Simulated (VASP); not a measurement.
# LuAl2 (P1) in VASP: single point with r2SCAN

Aim: the single point of LuAl2 with r2SCAN.

All numbers are computed with VASP 6.6.1; they aren't measurements. Logs are shortened: lines on timing, memory, paths and dates and some standing lists are left out, and cuts for length are marked.

## Step 1: The cell of the first run

The typed cell holds 6 atoms: a = 5.390 Å, b = 5.544 Å, c = 5.506 Å, α = 61.28°, β = 61.48°, γ = 61.31°.

## Step 2: Single point, r2SCAN

The input, POSCAR:

```
LuAl2
1.0
    5.3904100000      0.0000000000      0.0000000000
    2.6615059380      4.8633630305      0.0000000000
    2.6290170451      1.5771826025      4.5732589211
Lu Al
2 4
Direct
    0.4869400000      0.5182500000      0.4853300000
    0.7543700000      0.7416700000      0.7543400000
    0.1218200000      0.1423700000      0.1027600000
    0.6318200000      0.1237400000      0.1197200000
    0.1279100000      0.6240300000      0.1204500000
    0.1376200000      0.1183800000      0.6359700000
```

The input, INCAR.step1:

```
SYSTEM = LuAl2
PREC = Accurate
ENCUT = 520
ISMEAR = -1
SIGMA = 0.15
LREAL = .FALSE.
LASPH = .TRUE.
NELM = 60
NBANDS = 40
GGA = PE
ALGO = Normal
EDIFF = 1E-4
LWAVE = .TRUE.
LCHARG = .FALSE.
```

The input, INCAR.step2:

```
SYSTEM = LuAl2
PREC = Accurate
ENCUT = 520
EDIFF = 1E-7
ISMEAR = -1
SIGMA = 0.15
LREAL = .FALSE.
LASPH = .TRUE.
NELM = 60
ALGO = Normal
ISIF = 2
LWAVE = .FALSE.
LCHARG = .FALSE.
METAGGA = R2SCAN
LMIXTAU = .TRUE.
NBANDS = 40
ISTART = 1
```

The input, KPOINTS:

```
regular mesh
0
G
  3 3 3
  0 0 0
```

Potentials or basis: VASP PAW PBE potentials, release 64 (Lu, Al).

Command:

```console
cat potpaw_PBE.64/Lu/POTCAR potpaw_PBE.64/Al/POTCAR > POTCAR
cp INCAR.step1 INCAR
mpirun -np 1 vasp_std > vasp.out
cp INCAR.step2 INCAR
mpirun -np 1 vasp_std > vasp.out
```

OUTCAR:

```text
SYSTEM = LuAl2
   PREC = Accurate
   ENCUT = 520
   EDIFF = 1E-7
   ISMEAR = -1
   LREAL = .FALSE.
   LASPH = .TRUE.
   NELM = 60
   ISIF = 2
   METAGGA = R2SCAN
   ISTART = 1

 ion  position               nearest neighbor table
   1  0.487  0.518  0.485-   5 3.10   6 3.15   6 3.23   4 3.23   5 3.24   3 3.24   4 3.25   3 3.27
                             5 3.28   2 3.29   3 3.31   2 3.35   4 3.35   2 3.36   6 3.38   2 3.57
   2  0.754  0.742  0.754-   3 3.13   5 3.15   6 3.15   5 3.20   4 3.23   4 3.24   6 3.26   6 3.26
                             1 3.29   3 3.29   5 3.30   4 3.30   1 3.35   1 3.36   3 3.39   1 3.57
   3  0.122  0.142  0.103-   6 2.60   4 2.65   5 2.73   4 2.75   5 2.81   6 2.91   2 3.13   1 3.24
                             1 3.27   2 3.29   1 3.31   2 3.39
   4  0.632  0.124  0.120-   3 2.65   3 2.75   6 2.76   5 2.78   5 2.80   6 2.82   1 3.23   2 3.23
                             2 3.24   1 3.25   2 3.30   1 3.35
   5  0.128  0.624  0.120-   3 2.73   6 2.76   4 2.78   4 2.80   3 2.81   6 2.88   1 3.10   2 3.15
                             2 3.20   1 3.24   1 3.28   2 3.30
   6  0.138  0.118  0.636-   3 2.60   4 2.76   5 2.76   4 2.82   5 2.88   3 2.91   1 3.15   2 3.15
                             1 3.23   2 3.26   2 3.26   1 3.38

  LATTYP: Found a triclinic cell.
 ALAT       =     9.7262742356
 B/A-ratio  =     0.5790072870
 C/A-ratio  =     0.8122023399
 COS(alpha) =     0.0055487667
 COS(beta)  =     0.4144241690
 COS(gamma) =     0.8691656549

  Lattice vectors:

 A1 = (   2.6964151691,  -8.1495434585,   4.5732589211)
 A2 = (  -0.0324888929,  -3.2861804280,   4.5732589211)
 A3 = (   0.0998870169,  -6.4405456330,  -4.5732589211)

Analysis of symmetry for initial positions (statically):
=====================================================================
 Subroutine PRICEL returns:
 Original cell was already a primitive cell.

 Routine SETGRP: Setting up the symmetry group for a
 triclinic supercell.

 Subroutine GETGRP returns: Found  1 space group operations
 (whereof  1 operations were pure point group operations)
 out of a pool of  2 trial point group operations.

The static configuration has the point symmetry C_1 .

Analysis of symmetry for dynamics (positions and initial velocities):
=====================================================================
 Subroutine PRICEL returns:
 Original cell was already a primitive cell.

 Routine SETGRP: Setting up the symmetry group for a
 triclinic supercell.

 Subroutine GETGRP returns: Found  1 space group operations
[... 101 lines left out ...]
   LREAL  =      F    real-space projection
   EDIFFG = 0.1E-05   stopping-criterion for IOM
   NSW    =      0    number of steps for IOM
   IBRION =     -1    ionic relax: 0-MD 1-quasi-New 2-CG
   NFREE  =      0    steps in history (QN), initial steepest desc. (CG)
   ISIF   =      2    stress and relaxation
   ISYM   =      2    0-nonsym 1-usesym 2-fastsym
   POTIM  = 0.5000    time-step for ionic-motion
   TEBEG  =    0.0;   TEEND  =   0.0 temperature during run
   PSTRESS=    0.0 pullay stress
   NELECT =      62.0000    total number of electrons
   NUPDOWN=      -1.0000    fix difference up-down
   EMIN   =  10.00;   EMAX   =-10.00  energy-range for DOS
   EFERMI =   0.00;   METHOD = LEGACY
   ISMEAR =    -1;   SIGMA  =   0.15  broadening in eV -4-tet -1-fermi 0-gaus
   EFERMI_NEDOS =   21; number of points for ismear=-14 and -15
   IALGO  =     38    algorithm
   IMIX   =      4    mixing-type and parameters
     AMIX     =   0.40;   BMIX     =  1.00
     AMIX_MAG =   1.60;   BMIX_MAG =  1.00
  volume/ion in A,a.u.               =      19.98       134.84
  Fermi-wavevector in a.u.,A,eV,Ry     =   1.314046  2.483187 23.493417  1.726717
  Thomas-Fermi vector in A             =   2.444326
   LORBIT       =      0    0 simple, 1 ext, 2 COOP (PROOUT), +10 PAW based schemes
   METAGGA = R2SCAN    functional components
   LHFCALC =     F    Hartree Fock is set to
   AEXX    =    0.0000 exact exchange contribution
   IVDW    =     0    specifies the selected vdW correction
   LEPSILON=     F    determine dielectric tensor
   LRPA    =     F    only Hartree local field effects (RPA)
 non-spin polarized calculation
  energy-cutoff  :      520.00
  volume of cell :      119.89
 maximum number of plane-waves:      3242
   NGX = 21   NGY = 21   NGZ = 21

 number of electron      61.9999993 magnetization

 Free energy of the ion-electron system (eV)
  ---------------------------------------------------
  ext. energy  EPLUGINS =         0.00000000
  ---------------------------------------------------
  free energy    TOTEN  =      -105.94548134 eV

  energy without entropy =     -105.67169612  energy(sigma->0) =     -105.80858873

 E-fermi :   5.2435     XC(G=0): -11.3843

 val. band max:        5.1838334497   @ k =   0.0000   0.3333   0.3333
 cond. band min:       5.2567154905   @ k =   0.0000   0.0000   0.0000
 fundamental gap:      0.0728820408
 Fermi energy:         5.2434763142

 k-point     1 :       0.0000    0.0000    0.0000
  band No.  band energies     occupation
      1     -52.4255      2.00000
      2     -52.3920      2.00000
      3     -22.5576      2.00000
      4     -22.5255      2.00000
      5     -22.4711      2.00000
      6     -22.3817      2.00000
[... 591 lines left out ...]
     39      10.0852      0.00000
     40      10.2826      0.00000

------------------------ aborting loop because EDIFF is reached ----------------------------------------

  FORCE on cell =-STRESS in cart. coord.  units (eV):
  Direction    XX          YY          ZZ          XY          YZ          ZX
  --------------------------------------------------------------------------------------
  -------------------------------------------------------------------------------------
  Total       -0.7686907     -3.9765668     -2.8930102      0.1784219      0.3206860      0.6466537
  in kB      -10.2725415    -53.1415950    -38.6612832      2.3843742      4.2855474      8.6416781
  external PRESSURE =     -34.0251399 kB  Pullay stress =       0.0000000 kB

 VOLUME and BASIS-vectors are now :
 -----------------------------------------------------------------------------
  energy-cutoff  :      520.00
  volume of cell :      119.89
      direct lattice vectors                 reciprocal lattice vectors
     5.390410000  0.000000000  0.000000000     0.185514645 -0.101524054 -0.071633642
     2.661505938  4.863363031  0.000000000     0.000000000  0.205619032 -0.070911961
     2.629017045  1.577182602  4.573258921     0.000000000  0.000000000  0.218662450

 POSITION                                       TOTAL-FORCE (eV/Angst)
 -----------------------------------------------------------------------------------
      5.28007      3.28589      2.21954         0.479275     -0.391310      0.209066
      8.02350      4.79674      3.44979        -0.145293      0.351121     -0.253872
      1.30574      0.85447      0.46995         0.521994     -0.003859      0.650699
      4.04985      0.79061      0.54751        -0.347281      0.097659      0.138448
      2.66701      3.22486      0.55085        -0.021105      0.012481      0.109530
      2.72887      1.57877      2.90846        -0.487590     -0.066091     -0.853871
 -----------------------------------------------------------------------------------
    total drift:                               -0.009449      0.017144     -0.010962

  FREE ENERGIE OF THE ION-ELECTRON SYSTEM (eV)
  ---------------------------------------------------
  free  energy   TOTEN  =      -105.9454813435 eV

  energy  without entropy=     -105.6716961214  energy(sigma->0) =     -105.80858873
```

OSZICAR.step1:

```text
N       E                     dE             d eps       ncg     rms          rms(c)
DAV:   1     0.390344407861E+03    0.39034E+03   -0.22832E+04  1616   0.440E+03
DAV:   2     0.229660988808E+02   -0.36738E+03   -0.34763E+03  1328   0.674E+02
DAV:   3    -0.209607685688E+02   -0.43927E+02   -0.42667E+02  1328   0.135E+02
DAV:   4    -0.269079959767E+02   -0.59472E+01   -0.58425E+01  2016   0.367E+01
DAV:   5    -0.271025615619E+02   -0.19457E+00   -0.19433E+00  1544   0.654E+00    0.784E+00
DAV:   6    -0.266412204938E+02    0.46134E+00   -0.14846E+00  1904   0.266E+01    0.371E+00
DAV:   7    -0.265754381569E+02    0.65782E-01   -0.31641E-01  1688   0.576E+00    0.119E+00
DAV:   8    -0.265596646740E+02    0.15773E-01   -0.57201E-02  1912   0.446E+00    0.288E-01
DAV:   9    -0.265598758367E+02   -0.21116E-03   -0.88973E-03  1688   0.251E+00    0.187E-01
DAV:  10    -0.265599759960E+02   -0.10016E-03   -0.30237E-03  2048   0.125E+00    0.670E-02
DAV:  11    -0.265600319881E+02   -0.55992E-04   -0.11419E-03  1360   0.518E-01    0.167E-02
DAV:  12    -0.265600464162E+02   -0.14428E-04   -0.23672E-04  1056   0.588E-01
   1 F= -.26560046E+02 E0= -.26413837E+02  d E =-.292419E+00
```

Wall time 8 min (1 thread of AMD EPYC 7R43 (Zen 3), shared host); peak memory 0.26 GiB.

Results:

| Quantity | Value |
| --- | --- |
| Free energy | -105.9455 eV |
| Pressure | -3.4 GPa |
| Largest force | 0.985 eV/Å |
| Band gap on the k mesh | zero (band 31 reaches 5.32 eV, above the bottom of band 32 at 3.41 eV) |

Forces in eV/Å, atoms in the order of the input:
```
Lu   0.479 -0.391  0.209
Lu  -0.145  0.351 -0.254
Al   0.522 -0.004  0.651
Al  -0.347  0.098  0.138
Al  -0.021  0.012  0.110
Al  -0.488 -0.066 -0.854
```

Caveat: the k points lie up to 0.47 Å⁻¹ apart; the PAW data sets were made with another functional, which shifts forces and pressure a little; spin-orbit coupling is left out, which moves the levels of the heavy elements.
